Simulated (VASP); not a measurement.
# ZnSiAsN with vdW-DF-cx: from relaxation to properties, part 2 of 4

Wanted: the relaxed cell of ZnSiAsN and its properties. The cell is invented: it takes the structure of a Materials Project entry for ZnSiAs2 (space group 160 there), with some of its atoms replaced by other elements, volume scaled by an estimate. It may not be a known or stable phase. The atoms of the start are displaced at random from the sites of a R3m cell.

VASP 6.6.1; vdW-DF-cx; plane waves and PAW (As, Zn, Si, N); invented cell.

So far, gap on the k-mesh (eV): step 3 (full relaxation (vdW-DF-cx)) 0.647.

### 4. Density, ELF and potential (vdW-DF-cx)

The relaxed cell gets a fresh self-consistent run, on a basis set for its own volume, to fix the density and to check the remaining stress.

INCAR

```
SYSTEM = ZnSiAsN
PREC = Accurate
ENCUT = 520
EDIFF = 1E-06
NELM = 100
ISMEAR = 0
SIGMA = 0.05
LREAL = .FALSE.
ALGO = Normal
GGA = CX
AGGAC = 0
LUSE_VDW = .TRUE.
LASPH = .TRUE.
NBANDS = 19
LORBIT = 11
LWAVE = .FALSE.
LCHARG = .TRUE.
ISIF = 2
LELF = .TRUE.
LVHAR = .TRUE.
```

POSCAR

```
ZnSiAsN
1.0
    3.0669117700     -1.7709199100      0.0000000000
    3.0669117700      1.7709199100      0.0000000000
   -2.0522288400      0.0000000000      5.8891471700
As Zn Si N
1 1 1 1
Direct
    0.5006410850      0.5006410850      0.4999163890
    0.6427603320      0.6427603320      0.9304868180
    0.1024551410      0.1024551410      0.3061597380
    0.0047254170      0.0047254170      0.0155540540
```

KPOINTS

```
Automatic mesh
0
Gamma
7 7 4
0 0 0
```

The projector-augmented-wave data sets are As, Zn, Si and N (PBE family, release 64).

The cell reached was symmetrised within 0.01 Å before this step, which raises the operations from 1 to 2, which the run then keeps.

Started as:

```bash
$ mpirun -np 2 vasp_std
```

Output:

```text
[banner, memory and clock lines left out]
running    2 mpi-ranks, on    1 nodes
 distrk:  each k-point on    2 cores,    1 groups
 distr:  one band on    1 cores,    2 groups

 POSCAR found type information on POSCAR AsZnSiN
 POSCAR found :  4 types and       4 ions
 [... a notice as in an earlier step ...]

 [... a notice as in an earlier step ...]

 LDA part: xc-table for (Slater+PW92), standard interpolation
|                                                                             |
|           W    W    AA    RRRRR   N    N  II  N    N   GGGG   !!!           |
|           W    W   A  A   R    R  NN   N  II  NN   N  G    G  !!!           |
|           W    W  A    A  R    R  N N  N  II  N N  N  G       !!!           |
|           W WW W  AAAAAA  RRRRR   N  N N  II  N  N N  G  GGG   !            |
|           WW  WW  A    A  R   R   N   NN  II  N   NN  G    G                |
|           W    W  A    A  R    R  N    N  II  N    N   GGGG   !!!           |
|                                                                             |
|     The number of bands has been changed from the values supplied in        |
|     The orbitals not found in the WAVECAR file will be initialized with     |
|     random numbers, which is usually adequate. For correlated               |
|     calculations, however, you should redo the groundstate calculation.     |
|     I found NBANDS = 19. Now, NBANDS = 20.                                  |
|                                                                             |

 POSCAR, INCAR and KPOINTS ok, starting setup
 FFT: planning ... GRIDC
 FFT: planning ... GRID_SOFT
 FFT: planning ... GRID
 WAVECAR not read
 entering main loop
       N       E                     dE             d eps       ncg     rms          rms(c)
DAV:   1     0.146790756880E+03    0.14679E+03   -0.11775E+04  2400   0.140E+03
DAV:   2    -0.164234292535E+01   -0.14843E+03   -0.14090E+03  2500   0.294E+02
DAV:   3    -0.157926481810E+02   -0.14150E+02   -0.13915E+02  2956   0.888E+01
DAV:   4    -0.160999688206E+02   -0.30732E+00   -0.30670E+00  2824   0.127E+01
DAV:   5    -0.161030177307E+02   -0.30489E-02   -0.30486E-02  2908   0.136E+00    0.107E+01
DAV:   6    -0.135845828288E+02    0.25184E+01   -0.73424E+00  3844   0.568E+01    0.602E+00
DAV:   7    -0.136926112439E+02   -0.10803E+00   -0.24554E+00  2568   0.119E+01    0.367E+00
DAV:   8    -0.136775929437E+02    0.15018E-01   -0.56980E-01  3092   0.530E+00    0.126E+00
DAV:   9    -0.136459786719E+02    0.31614E-01   -0.17034E-01  3264   0.396E+00    0.333E-01
DAV:  10    -0.136482994928E+02   -0.23208E-02   -0.25316E-02  2676   0.105E+00    0.200E-01
DAV:  11    -0.136483765693E+02   -0.77077E-04   -0.21352E-03  3204   0.477E-01    0.717E-02
DAV:  12    -0.136483291063E+02    0.47463E-04   -0.41441E-04  3272   0.234E-01    0.283E-02
DAV:  13    -0.136483458343E+02   -0.16728E-04   -0.61614E-05  2584   0.704E-02    0.928E-03
DAV:  14    -0.136483451864E+02    0.64790E-06   -0.59448E-06  3032   0.426E-02
   1 F= -.13648345E+02 E0= -.13648345E+02  d E =-.696566E-13
```

Wall time 82 s (2 MPI ranks of AMD EPYC 7R43, shared host); peak memory 0.62 GiB.

Parts of OUTCAR (step 4):

```text
  LATTYP: Found a base centered monoclinic cell.
 ALAT       =     6.1338235400
 B/A-ratio  =     0.5774277328
 C/A-ratio  =     1.0167363223
 COS(beta)  =    -0.3290683926

 Subroutine GETGRP returns: Found  2 space group operations
 (whereof  2 operations were pure point group operations)

The static configuration has the point symmetry C_1h.

 Found     60 irreducible k-points:

   k-points           NKPTS =     60   k-points in BZ     NKDIM =     60   number of bands    NBANDS=     20

   dimension x,y,z NGX =    28 NGY =   28 NGZ =   48
   dimension x,y,z NGXF=    56 NGYF=   56 NGZF=   96

   ENCUT  =  520.0 eV  38.22 Ry    6.18 a.u.   6.58  6.58 11.60*2*pi/ulx,y,z

   NELECT =      26.0000    total number of electrons

 E-fermi :   4.7038

 k-point     1 :       0.0000    0.0000    0.0000
  band No.  band energies     occupation
    ...
      9       2.8442      2.00000
     10       2.8561      2.00000
     11       2.8602      2.00000
     12       4.4680      2.00000
     13       4.4689      2.00000
     14       5.1158      0.00000
     15       7.4285      0.00000
     16       8.4876      0.00000
     17       8.4909      0.00000
     18      11.3948      0.00000
    ...

 k-point     2 :       0.1429    0.0000   -0.0000
  band No.  band energies     occupation
    ...
      9       1.5526      2.00000
     10       2.4859      2.00000
     11       2.5574      2.00000
     12       3.1282      2.00000
     13       4.0023      2.00000
     14       6.0437      0.00000
     15       7.6083      0.00000
     16       9.3601      0.00000
     17       9.5855      0.00000
     18      10.6207      0.00000
    ...

Total vdW correction in eV:      4.6897836

  Total       -0.0032277     -0.0065509     -0.0015067      0.0000000      0.0000000      0.0013574
  in kB       -0.0808400     -0.1640705     -0.0377366      0.0000000      0.0000000      0.0339975
  external PRESSURE =      -0.0942157 kB  Pullay stress =       0.0000000 kB

  energy-cutoff  :      520.00
  volume of cell :       63.97
      direct lattice vectors                 reciprocal lattice vectors
     3.066911770 -1.770919910  0.000000000     0.163030448 -0.282339138  0.056812265
     3.066911770  1.770919910  0.000000000     0.163030448  0.282339138  0.056812265
    -2.052228840  0.000000000  5.889147170     0.000000000  0.000000000  0.169803873

 POSITION                                       TOTAL-FORCE (eV/Angst)
 -----------------------------------------------------------------------------------
      2.04490      0.00000      2.94408        -0.004991      0.000000      0.003806
      2.03301      0.00000      5.47977         0.006593      0.000000      0.001707
      0.00013      0.00000      1.80302        -0.003536      0.000000     -0.007935
     -0.00294      0.00000      0.09160         0.001934      0.000000      0.002422
 -----------------------------------------------------------------------------------
    total drift:                               -0.000218     -0.000000      0.000749

  FREE ENERGIE OF THE ION-ELECTRON SYSTEM (eV)
  ---------------------------------------------------
  free  energy   TOTEN  =       -13.6483451864 eV

  energy  without entropy=      -13.6483451864  energy(sigma->0) =      -13.64834519

Total vdW correction in eV:      4.6898155

 total charge
# of ion       s       p       d       tot
------------------------------------------
    1        1.219   1.652   0.049   2.921
    2        0.497   0.443   9.807  10.747
    3        0.735   0.914   0.000   1.649
    4        1.237   2.449   0.000   3.686
--------------------------------------------------
tot          3.689   5.458   9.856  19.002

[... 7 further parts left out ...]
```

This step gave:

* SCF cycles: 14
* bands: 20
* irreducible k-points: 60
* symmetry operations: 2
* Fermi energy: 4.704 eV
* pressure: -0.009422 GPa
* gap on the k-mesh: 0.6469 eV
* least direct gap on the k-mesh: 0.6469 eV

Valence electrons inside each PAW sphere by angular momentum. Sphere charges, by row:

```tsv
atom	s (e)	p (e)	d (e)	tot (e)
As1	1.219	1.652	0.049	2.921
Zn2	0.497	0.443	9.807	10.75
Si3	0.735	0.914	0	1.649
N4	1.237	2.449	0	3.686
```

ELF in the ac plane at fractional y = 0.005, with atoms of N within 0.2 Å of it. It is the smooth field of the valence electrons, not physical close to the nuclei.

Values, 24 rows by 14 columns, each cell a mean:
```
0.63 0.77 0.82 0.68 0.36 0.18 0.15 0.15 0.17 0.31 0.64 0.82 0.81 0.67
0.82 0.82 0.75 0.51 0.23 0.15 0.15 0.15 0.17 0.32 0.62 0.80 0.83 0.82
0.78 0.71 0.55 0.30 0.16 0.14 0.15 0.14 0.16 0.28 0.53 0.71 0.78 0.80
0.50 0.38 0.24 0.14 0.12 0.13 0.13 0.12 0.13 0.18 0.32 0.47 0.55 0.56
0.20 0.14 0.09 0.08 0.10 0.11 0.11 0.09 0.08 0.09 0.14 0.20 0.25 0.25
0.05 0.04 0.05 0.06 0.09 0.11 0.10 0.07 0.05 0.04 0.05 0.06 0.07 0.06
0.02 0.03 0.05 0.09 0.13 0.14 0.12 0.07 0.04 0.03 0.02 0.02 0.02 0.02
0.03 0.04 0.08 0.14 0.19 0.19 0.15 0.08 0.05 0.03 0.03 0.03 0.03 0.03
0.05 0.07 0.12 0.20 0.24 0.23 0.17 0.09 0.06 0.05 0.05 0.05 0.05 0.04
0.08 0.12 0.19 0.27 0.31 0.27 0.19 0.11 0.08 0.08 0.09 0.10 0.09 0.08
0.14 0.19 0.28 0.37 0.38 0.33 0.23 0.15 0.12 0.12 0.14 0.14 0.13 0.12
0.23 0.32 0.42 0.50 0.49 0.41 0.31 0.22 0.18 0.18 0.19 0.19 0.18 0.18
0.40 0.50 0.59 0.64 0.61 0.53 0.43 0.33 0.28 0.25 0.24 0.25 0.27 0.32
0.54 0.60 0.65 0.67 0.64 0.59 0.52 0.42 0.34 0.29 0.28 0.31 0.37 0.45
0.58 0.58 0.59 0.60 0.59 0.59 0.57 0.48 0.37 0.30 0.29 0.37 0.47 0.56
0.45 0.36 0.35 0.36 0.43 0.52 0.56 0.46 0.33 0.26 0.29 0.41 0.52 0.55
0.27 0.17 0.15 0.18 0.30 0.44 0.47 0.36 0.24 0.20 0.25 0.38 0.47 0.43
0.28 0.23 0.23 0.25 0.33 0.39 0.36 0.23 0.15 0.14 0.20 0.32 0.39 0.37
0.63 0.66 0.65 0.60 0.50 0.38 0.25 0.13 0.08 0.09 0.16 0.30 0.43 0.54
0.81 0.83 0.82 0.74 0.57 0.37 0.20 0.10 0.07 0.09 0.18 0.36 0.56 0.72
0.85 0.86 0.84 0.76 0.58 0.36 0.19 0.10 0.09 0.12 0.25 0.47 0.67 0.80
0.70 0.72 0.78 0.76 0.59 0.35 0.18 0.12 0.12 0.18 0.38 0.63 0.76 0.77
0.31 0.47 0.73 0.77 0.58 0.31 0.16 0.13 0.14 0.23 0.49 0.73 0.77 0.58
0.19 0.49 0.77 0.77 0.51 0.24 0.15 0.14 0.16 0.27 0.59 0.80 0.75 0.43
```
Columns run along a (3.5 Å), rows up along c (6.2 Å). Atoms in or near the plane, at fractional coordinates: N at (0.00, 0.02).

Electrostatic potential energy in the ac plane at fractional y = 0.005, with atoms of N within 0.2 Å of it. With pseudopotentials it is smooth inside the atoms' cores, unlike the true potential.

Ten even steps from '_' (-57 eV) to '@' (4 eV), each cell a mean:
```
..--##@@@@@@@@@@@@@@@@%%==..
++##@@@@@@@@@@@@@@@@@@@@##++
@@@@@@@@@@@@@@@@@@@@@@@@@@@@
@@@@@@@@@@@@@@@@@@@@@@@@@@@@
@@@@@@@@@@@@@@@@@@@@@@@@@@@@
@@@@@@@@@@@@@@@@@@@@@@@@@@@@
@@@@@@@@@@@@@@@@@@@@@@@@@@@@
@@@@@@@@@@@@@@@@@@@@@@@@@@@@
@@@@@@@@@@@@@@@@@@@@@@@@@@@@
@@@@@@@@@@@@@@@@@@@@@@@@@@@@
@@@@@@@@@@@@@@@@@@@@@@@@@@@@
@@@@@@@@@@@@@@@@@@@@@@@@@@@@
@@%%%%%%%%%%@@@@@@@@@@@@@@@@
%%##**++**##%%@@@@@@@@@@@@@@
**--....--**%%@@@@@@@@@@@@%%
::______..++%%@@@@@@@@@@%%##
________..**%%@@@@@@@@@@%%**
________--##%%@@@@@@@@%%%%++
--....==##%%@@@@@@@@@@@@%%**
******##%%@@@@@@@@@@@@@@%%%%
##**##%%@@@@@@@@@@@@@@@@%%%%
..::++%%@@@@@@@@@@@@@@@@%%==
::..--%%@@@@@@@@@@@@@@%%++..
--..==%%@@@@@@@@@@@@@@%%--..
```
Columns run along a (3.5 Å; values clipped at the 3rd and 97th percentile), rows up along c (6.2 Å). Atoms in or near the plane, at fractional coordinates: N at (0.00, 0.02).

Valence density in the ac plane at fractional y = 0.005, with atoms of N within 0.2 Å of it. It is the smooth field of the valence electrons, not physical close to the nuclei.

Values in e/Å³, 24 rows by 14 columns, each cell a mean:
```
3.1 2.3 1.2 0.5 0.3 0.2 0.2 0.2 0.2 0.3 0.5 1.0 2.0 3.0
1.6 1.1 0.6 0.3 0.2 0.2 0.2 0.2 0.2 0.2 0.4 0.7 1.3 1.7
0.6 0.4 0.3 0.2 0.1 0.1 0.1 0.1 0.1 0.2 0.3 0.4 0.6 0.7
0.2 0.2 0.1 0.1 0.1 0.1 0.1 0.1 0.1 0.1 0.1 0.2 0.2 0.2
0.1 0.1 0.1 0.1 0.1 0.1 0.1 0.1 0.1 0.1 0.1 0.1 0.1 0.1
0.0 0.0 0.0 0.0 0.1 0.1 0.1 0.0 0.0 0.0 0.0 0.0 0.0 0.0
0.0 0.0 0.0 0.0 0.1 0.1 0.1 0.0 0.0 0.0 0.0 0.0 0.0 0.0
0.0 0.0 0.0 0.1 0.1 0.1 0.1 0.0 0.0 0.0 0.0 0.0 0.0 0.0
0.0 0.1 0.1 0.1 0.1 0.1 0.1 0.1 0.1 0.0 0.0 0.0 0.0 0.0
0.1 0.1 0.1 0.1 0.1 0.1 0.1 0.1 0.1 0.1 0.1 0.1 0.1 0.1
0.1 0.1 0.1 0.2 0.2 0.2 0.1 0.1 0.1 0.1 0.1 0.1 0.1 0.1
0.1 0.2 0.2 0.2 0.2 0.2 0.2 0.1 0.1 0.1 0.1 0.1 0.1 0.1
0.2 0.3 0.3 0.3 0.3 0.3 0.2 0.2 0.1 0.1 0.1 0.1 0.1 0.2
0.3 0.4 0.4 0.4 0.4 0.3 0.3 0.2 0.2 0.1 0.1 0.1 0.2 0.2
0.4 0.4 0.4 0.4 0.4 0.4 0.3 0.2 0.2 0.1 0.1 0.2 0.2 0.3
0.3 0.3 0.2 0.2 0.3 0.3 0.3 0.2 0.1 0.1 0.1 0.2 0.2 0.3
0.3 0.1 0.1 0.2 0.3 0.3 0.2 0.2 0.1 0.1 0.1 0.2 0.2 0.3
0.3 0.2 0.2 0.3 0.3 0.3 0.2 0.1 0.1 0.1 0.1 0.2 0.2 0.3
0.5 0.6 0.6 0.5 0.3 0.2 0.1 0.1 0.1 0.1 0.1 0.2 0.3 0.4
0.8 0.9 0.8 0.6 0.4 0.2 0.1 0.1 0.1 0.1 0.1 0.2 0.4 0.6
1.4 1.5 1.2 0.7 0.4 0.2 0.1 0.1 0.1 0.1 0.2 0.3 0.5 0.9
2.7 2.6 1.8 0.9 0.4 0.2 0.1 0.1 0.1 0.1 0.2 0.5 1.0 1.9
3.5 3.2 2.2 1.0 0.4 0.2 0.2 0.1 0.2 0.2 0.3 0.8 1.7 2.9
3.7 3.2 2.0 0.8 0.4 0.2 0.2 0.2 0.2 0.2 0.4 1.0 2.2 3.4
```
Columns run along a (3.5 Å), rows up along c (6.2 Å). Atoms in or near the plane, at fractional coordinates: N at (0.00, 0.02).

The pressure is -0.01 GPa and the largest force 0.009 eV/Å.

[end of part 2 of 4]

[Lines on the potential files, build, host, timing and source positions are cut from VASP's logs without a mark.]

[Logs are printed without paths, hosts, clocks, repeated set-up lines and the standing remarks that a program may print on its own settings, such as how far it seeks lower states.]

[Hosts, paths, dates, database ids (printed as entryN), source tags and the programs' standing remarks are cut or masked in the printed files.]

[A measured line is paired with the nearest computed mode of its activity, which favours agreement.]

[In band tables of VASP the shares of atoms and orbitals are scaled to a sum of 1 inside the atoms' spheres.]
